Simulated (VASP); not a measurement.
# LuTl3 (Pm-3m) in VASP: a series of runs

One crystal, LuTl3, is run at these levels: PBEsol; tasks: single point.

Everything below comes from runs of VASP 6.6.1. Logs are shortened: lines on timing, memory, paths and dates and some standing lists are left out, and cuts for length are marked.

### 1 The cell of the first run

Symmetry: Pm-3m, No. 221, cubic system. The conventional cell has a = 4.668 Å, b = 4.668 Å, c = 4.668 Å, α = 90.00°, β = 90.00°, γ = 90.00°. Lu (site symmetry m-3m) has 12 Tl at 3.30 Å as nearest neighbours. Around Tl (site symmetry 4/mmm) lie 4 Lu at 3.30 Å and 8 Tl at 3.30 Å.

### 2 Single point, PBEsol (volume scaled by 1.01)

The input, INCAR:

```
ALGO = Normal
EDIFF = 1E-6
ENCUT = 520
GGA = PS
ISIF = 2
ISMEAR = -1
LASPH = T
LCHARG = T
LELF = T
LREAL = F
LVHAR = T
LWAVE = F
NBANDS = 40
NELM = 80
PREC = Accurate
SIGMA = 0.08
```

The input, KPOINTS:

```
k-points
0
Gamma
  7 7 7
```

The input, POSCAR:

```
LuTl3
1.0
    4.6684585853      0.0000000000      0.0000000000
    0.0000000000      4.6684585853      0.0000000000
    0.0000000000      0.0000000000      4.6684585853
Lu Tl
1 3
Direct
    0.0000000000      0.0000000000      0.0000000000
    0.0000000000      0.5000000000      0.5000000000
    0.5000000000      0.0000000000      0.5000000000
    0.5000000000      0.5000000000      0.0000000000
```

Potentials or basis: VASP PAW PBE potentials, release 64 (Lu, Tl_d).

Command:

```console
$ cat potpaw_PBE.64/Lu/POTCAR potpaw_PBE.64/Tl_d/POTCAR > POTCAR
$ mpirun -np 1 vasp_std > vasp.out
```

OUTCAR:

```text
EDIFF = 1E-6
   ENCUT = 520
   GGA = PS
   ISIF = 2
   ISMEAR = -1
   LASPH = T
   LREAL = F
   NELM = 80
   PREC = Accurate

 ion  position               nearest neighbor table
   1  0.000  0.000  0.000-   2 3.30   3 3.30   4 3.30   2 3.30   3 3.30   2 3.30   4 3.30   2 3.30
                             3 3.30   4 3.30   3 3.30   4 3.30
   2  0.000  0.500  0.500-   1 3.30   3 3.30   4 3.30   1 3.30   4 3.30   1 3.30   3 3.30   1 3.30
                             3 3.30   4 3.30   4 3.30   3 3.30
   3  0.500  0.000  0.500-   1 3.30   2 3.30   4 3.30   1 3.30   4 3.30   2 3.30   4 3.30   4 3.30
                             1 3.30   2 3.30   1 3.30   2 3.30
   4  0.500  0.500  0.000-   1 3.30   2 3.30   3 3.30   2 3.30   3 3.30   1 3.30   3 3.30   3 3.30
                             1 3.30   2 3.30   2 3.30   1 3.30

  LATTYP: Found a simple cubic cell.
 ALAT       =     4.6684585853

  Lattice vectors:

 A1 = (   4.6684585853,   0.0000000000,   0.0000000000)
 A2 = (   0.0000000000,   4.6684585853,   0.0000000000)
 A3 = (   0.0000000000,   0.0000000000,   4.6684585853)

Analysis of symmetry for initial positions (statically):
=====================================================================
 Subroutine PRICEL returns:
 Original cell was already a primitive cell.

 Routine SETGRP: Setting up the symmetry group for a
 simple cubic supercell.

 Subroutine GETGRP returns: Found 48 space group operations
 (whereof 48 operations were pure point group operations)
 out of a pool of 48 trial point group operations.

The static configuration has the point symmetry O_h .

Analysis of symmetry for dynamics (positions and initial velocities):
=====================================================================
 Subroutine PRICEL returns:
 Original cell was already a primitive cell.

 Routine SETGRP: Setting up the symmetry group for a
 simple cubic supercell.

 Subroutine GETGRP returns: Found 48 space group operations
 (whereof 48 operations were pure point group operations)
 out of a pool of 48 trial point group operations.

The dynamic configuration has the point symmetry O_h .

 Subroutine INISYM returns: Found 48 space group operations
 (whereof 48 operations are pure point group operations),
 and found     1 'primitive' translations

----------------------------------------------------------------------------------------

                                     Primitive cell

  volume of cell :     101.7467

[... 86 lines left out ...]
   NELM   =     80;   NELMIN=  2; NELMDL= -5     # of ELM steps
   EDIFF  = 0.1E-05   stopping-criterion for ELM
   LREAL  =      F    real-space projection
   EDIFFG = 0.1E-04   stopping-criterion for IOM
   NSW    =      0    number of steps for IOM
   IBRION =     -1    ionic relax: 0-MD 1-quasi-New 2-CG
   NFREE  =      0    steps in history (QN), initial steepest desc. (CG)
   ISIF   =      2    stress and relaxation
   ISYM   =      2    0-nonsym 1-usesym 2-fastsym
   POTIM  = 0.5000    time-step for ionic-motion
   TEBEG  =    0.0;   TEEND  =   0.0 temperature during run
   PSTRESS=    0.0 pullay stress
   NELECT =      64.0000    total number of electrons
   NUPDOWN=      -1.0000    fix difference up-down
   EMIN   =  10.00;   EMAX   =-10.00  energy-range for DOS
   EFERMI =   0.00;   METHOD = LEGACY
   ISMEAR =    -1;   SIGMA  =   0.08  broadening in eV -4-tet -1-fermi 0-gaus
   EFERMI_NEDOS =   21; number of points for ismear=-14 and -15
   IALGO  =     38    algorithm
   IMIX   =      4    mixing-type and parameters
     AMIX     =   0.40;   BMIX     =  1.00
     AMIX_MAG =   1.60;   BMIX_MAG =  1.00
  volume/ion in A,a.u.               =      25.44       171.66
  Fermi-wavevector in a.u.,A,eV,Ry     =   1.402689  2.650697 26.769949  1.967536
  Thomas-Fermi vector in A             =   2.525425
   LORBIT       =      0    0 simple, 1 ext, 2 COOP (PROOUT), +10 PAW based schemes
   GGA     = PS    functional components
   LHFCALC =     F    Hartree Fock is set to
   AEXX    =    0.0000 exact exchange contribution
   IVDW    =     0    specifies the selected vdW correction
   LEPSILON=     F    determine dielectric tensor
   LRPA    =     F    only Hartree local field effects (RPA)
 non-spin polarized calculation
  energy-cutoff  :      520.00
  volume of cell :      101.75
 maximum number of plane-waves:      2777
 NGX is ok and might be reduce to    36
   NGX = 17   NGY = 17   NGZ = 17

 number of electron      63.9999980 magnetization

 Free energy of the ion-electron system (eV)
  ---------------------------------------------------
  ext. energy  EPLUGINS =         0.00000000
  ---------------------------------------------------
  free energy    TOTEN  =       -13.63821695 eV

  energy without entropy =      -13.59777210  energy(sigma->0) =      -13.61799452

 E-fermi :   6.5845     XC(G=0): -11.1047

 val. band max:        6.5636239336   @ k =   0.4286   0.4286   0.0000
 cond. band min:       6.6048181808   @ k =   0.1429   0.1429   0.1429
 fundamental gap:      0.0411942472
 Fermi energy:         6.5844516994

 k-point     1 :       0.0000    0.0000    0.0000
  band No.  band energies     occupation
      1     -50.3645      2.00000
      2     -21.0101      2.00000
      3     -21.0101      2.00000
      4     -21.0101      2.00000
      5      -5.5127      2.00000
      6      -5.4586      2.00000
[... 849 lines left out ...]
     39      10.6834      0.00000
     40      14.8755      0.00000

------------------------ aborting loop because EDIFF is reached ----------------------------------------

  FORCE on cell =-STRESS in cart. coord.  units (eV):
  Direction    XX          YY          ZZ          XY          YZ          ZX
  --------------------------------------------------------------------------------------
  -------------------------------------------------------------------------------------
  Total       -0.5542858     -0.5542858     -0.5542858      0.0000000      0.0000000      0.0000000
  in kB       -8.7281828     -8.7281828     -8.7281828      0.0000000      0.0000000      0.0000000
  external PRESSURE =      -8.7281828 kB  Pullay stress =       0.0000000 kB

 VOLUME and BASIS-vectors are now :
 -----------------------------------------------------------------------------
  energy-cutoff  :      520.00
  volume of cell :      101.75
      direct lattice vectors                 reciprocal lattice vectors
     4.668458585  0.000000000  0.000000000     0.214203464  0.000000000  0.000000000
     0.000000000  4.668458585  0.000000000     0.000000000  0.214203464  0.000000000
     0.000000000  0.000000000  4.668458585     0.000000000  0.000000000  0.214203464

 POSITION                                       TOTAL-FORCE (eV/Angst)
 -----------------------------------------------------------------------------------
      0.00000      0.00000      0.00000         0.000000      0.000000      0.000000
      0.00000      2.33423      2.33423         0.000000      0.000000      0.000000
      2.33423      0.00000      2.33423         0.000000      0.000000      0.000000
      2.33423      2.33423      0.00000         0.000000      0.000000      0.000000
 -----------------------------------------------------------------------------------
    total drift:                                0.000000      0.000000      0.000000

  FREE ENERGIE OF THE ION-ELECTRON SYSTEM (eV)
  ---------------------------------------------------
  free  energy   TOTEN  =       -13.6382169461 eV

  energy  without entropy=      -13.5977721025  energy(sigma->0) =      -13.61799452
```

OSZICAR:

```text
N       E                     dE             d eps       ncg     rms          rms(c)
DAV:   1     0.448990003781E+03    0.44899E+03   -0.29509E+04  2288   0.438E+03
DAV:   2     0.232579083451E+02   -0.42573E+03   -0.40460E+03  1880   0.650E+02
DAV:   3    -0.121387565831E+02   -0.35397E+02   -0.34358E+02  1784   0.116E+02
DAV:   4    -0.139468036474E+02   -0.18080E+01   -0.17890E+01  2144   0.240E+01
DAV:   5    -0.140120985087E+02   -0.65295E-01   -0.65261E-01  2208   0.413E+00    0.754E+00
DAV:   6    -0.137131519545E+02    0.29895E+00   -0.62264E-01  2168   0.854E+00    0.466E+00
DAV:   7    -0.136426579341E+02    0.70494E-01   -0.25278E-01  2192   0.365E+00    0.156E+00
DAV:   8    -0.136380868989E+02    0.45710E-02   -0.26377E-02  2312   0.142E+00    0.194E-01
DAV:   9    -0.136381736223E+02   -0.86723E-04   -0.10490E-03  2128   0.217E-01    0.117E-01
DAV:  10    -0.136382202781E+02   -0.46656E-04   -0.15376E-04  2320   0.102E-01    0.155E-02
DAV:  11    -0.136382159609E+02    0.43172E-05   -0.26914E-05  2168   0.598E-02    0.101E-02
DAV:  12    -0.136382169760E+02   -0.10150E-05   -0.30880E-06  1720   0.187E-02    0.160E-03
DAV:  13    -0.136382169461E+02    0.29882E-07   -0.23088E-07   928   0.521E-03
   1 F= -.13638217E+02 E0= -.13617995E+02  d E =-.404448E-01
```

stdout:

```text
POSCAR found type information on POSCAR LuTl
 POSCAR found :  2 types and       4 ions
 scaLAPACK will be used
 -----------------------------------------------------------------------------
|                                                                             |
|                                                                             |
|     You enforced a specific xc type in the INCAR file but a different       |
|     I HOPE YOU KNOW WHAT YOU ARE DOING!                                     |
|                                                                             |
 -----------------------------------------------------------------------------

 LDA part: xc-table for (Slater+PW92), standard interpolation
 POSCAR, INCAR and KPOINTS ok, starting setup
 FFT: planning ... GRIDC
 FFT: planning ... GRID_SOFT
 FFT: planning ... GRID
 WAVECAR not read
 entering main loop
```

Wall time 39 s (1 thread of Intel Xeon 6975P-C (Granite Rapids), shared host); peak memory 0.25 GiB.

Results:

```yaml
Free_energy: -13.6382 eV
Pressure: -0.9 GPa
Band_gap_on_the_k_mesh: none (metal or under the smearing width)
```

Caveat: the PAW data sets were made with another functional, which shifts forces and pressure a little.

### 3 Single point, PBEsol (volume scaled by 1.04)

The input, INCAR:

```
PREC = Accurate
ENCUT = 520
EDIFF = 1E-6
ISMEAR = -1
SIGMA = 0.08
LREAL = F
LASPH = T
NELM = 60
ALGO = Normal
ISIF = 2
LWAVE = F
LCHARG = T
GGA = PS
LELF = T
LVHAR = T
NBANDS = 40
```

The input, KPOINTS:

```
regular mesh
0
Gamma
  7 7 7
```

The input, POSCAR:

```
LuTl3
1.0
    4.7142307060      0.0000000000      0.0000000000
    0.0000000000      4.7142307060      0.0000000000
    0.0000000000      0.0000000000      4.7142307060
Lu Tl
1 3
Direct
    0.0000000000      0.0000000000      0.0000000000
    0.0000000000      0.5000000000      0.5000000000
    0.5000000000      0.0000000000      0.5000000000
    0.5000000000      0.5000000000      0.0000000000
```

Potentials or basis: VASP PAW PBE potentials, release 64 (Lu, Tl_d).

Command:

```console
$ cat potpaw_PBE.64/Lu/POTCAR potpaw_PBE.64/Tl_d/POTCAR > POTCAR
$ mpirun -np 1 vasp_std > vasp.out
```

Wall time 41 s (1 thread of Intel Xeon 6975P-C (Granite Rapids), shared host); peak memory 0.25 GiB.

The run converged. Its results:

```
Free energy            : -13.6103 eV
Pressure               : -2.3 GPa
Band gap on the k mesh : none (metal or under the smearing width)
```

Levels at points of the mesh, in eV from the Fermi level:
| k point | band 29 | band 30 | band 31 | band 32 | band 33 | band 34 | band 35 | band 36 |
| --- | --- | --- | --- | --- | --- | --- | --- | --- |
| (0.00, 0.00, 0.00) | -3.90 | -1.50 | -1.50 | -1.50 | 2.19 | 2.40 | 2.40 | 2.40 |

Caveat: the PAW data sets were made with another functional, which shifts forces and pressure a little.
